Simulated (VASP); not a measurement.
## VASP 6.6.1 run: LaAs

INCAR

```
NBANDS = 15
SIGMA = 0.02
ALGO = Fast
LCHARG = .FALSE.
LWAVE = .FALSE.
ISIF = 2
NELM = 120
LASPH = .TRUE.
IBRION = -1
PREC = Accurate
EDIFF = 1E-7
ENCUT = 520
ISMEAR = -1
GGA = PE
MAGMOM = -1 -1
NSW = 0
ISPIN = 2
LREAL = .FALSE.
```

KPOINTS

```
KPOINTS created by Atomic Simulation Environment
0
Gamma
3 3 3
0 0 0
```

POSCAR

```
La As
 1.0000000000000000
     0.0000000000000000    3.1020285085000001    3.1020285085000001
     3.2782237277999999    0.0000000000000000    3.1020285085000001
     3.2782237277999999    3.1020285085000001    0.0000000000000000
 La  As
   1   1
Cartesian
  3.2782237277999995  3.1020285084999997  3.1020285084999997
  0.0000000000000000  0.0000000000000000  0.0000000000000000
```

The recommended PBE PAW datasets give the neutral cell 16 valence electrons.

Command

```
mpirun -np 1 vasp_std
```

Q: How does this run end, and what does it give?

A: It converged. Results: pressure -2.1 GPa; magnetic moment of the cell 0.00 μB.

OSZICAR

```
N       E                     dE             d eps       ncg     rms          rms(c)
DAV:   1     0.132007421466E+03    0.13201E+03   -0.61982E+03   360   0.138E+03
DAV:   2     0.190477033084E+01   -0.13010E+03   -0.12024E+03   447   0.200E+02
DAV:   3    -0.115959511227E+02   -0.13501E+02   -0.13067E+02   489   0.970E+01
DAV:   4    -0.123804701257E+02   -0.78452E+00   -0.78120E+00   690   0.170E+01
DAV:   5    -0.124103169903E+02   -0.29847E-01   -0.29821E-01   434   0.277E+00    0.483E+00
RMM:   6    -0.124269804796E+02   -0.16663E-01   -0.87475E-01   479   0.501E+00    0.217E+00
RMM:   7    -0.124344132588E+02   -0.74328E-02   -0.62643E-01   545   0.391E+00    0.135E+00
RMM:   8    -0.124469650145E+02   -0.12552E-01   -0.99900E-02   551   0.216E+00    0.733E-01
RMM:   9    -0.124540043610E+02   -0.70393E-02   -0.42017E-02   571   0.157E+00    0.466E-01
RMM:  10    -0.124545835809E+02   -0.57922E-03   -0.13246E-02   566   0.798E-01    0.193E-01
...
RMM:  28    -0.124547807321E+02   -0.53884E-06   -0.56658E-06   513   0.882E-03    0.341E-03
RMM:  29    -0.124547813022E+02   -0.57009E-06   -0.59137E-06   506   0.768E-03    0.343E-03
RMM:  30    -0.124547816224E+02   -0.32021E-06   -0.34509E-06   500   0.747E-03    0.389E-03
RMM:  31    -0.124547819620E+02   -0.33964E-06   -0.35591E-06   484   0.626E-03    0.408E-03
RMM:  32    -0.124547821718E+02   -0.20976E-06   -0.21870E-06   480   0.593E-03    0.420E-03
RMM:  33    -0.124547823900E+02   -0.21827E-06   -0.22550E-06   461   0.553E-03    0.429E-03
RMM:  34    -0.124547825281E+02   -0.13810E-06   -0.14237E-06   459   0.528E-03    0.437E-03
RMM:  35    -0.124547826653E+02   -0.13714E-06   -0.14365E-06   451   0.476E-03    0.449E-03
RMM:  36    -0.124547827536E+02   -0.88357E-07   -0.91672E-07   434   0.443E-03
   1 F= -.12454783E+02 E0= -.12453561E+02  d E =-.244294E-02  mag=     0.0000
```

Standard output (part)

```
POSCAR found type information on POSCAR LaAs
 POSCAR found :  2 types and       2 ions
 LDA part: xc-table for (Slater+PW92), standard interpolation
 POSCAR, INCAR and KPOINTS ok, starting setup
 WAVECAR not read
 entering main loop
WARNING in EDDRMM: call to ZHEGV failed, returncode =   8  4     14
```

These settings aren't sound, so the numbers aren't properties of the crystal.

On sound settings PBE gives a gap of -0.10 eV on its mesh and a pressure of -3.1 GPa for the intended cell.

The VASP run behind this (2 atoms in its input) needed 54 s of wall time on one MPI rank of Intel Xeon Platinum 8488C. The host was shared with other jobs.
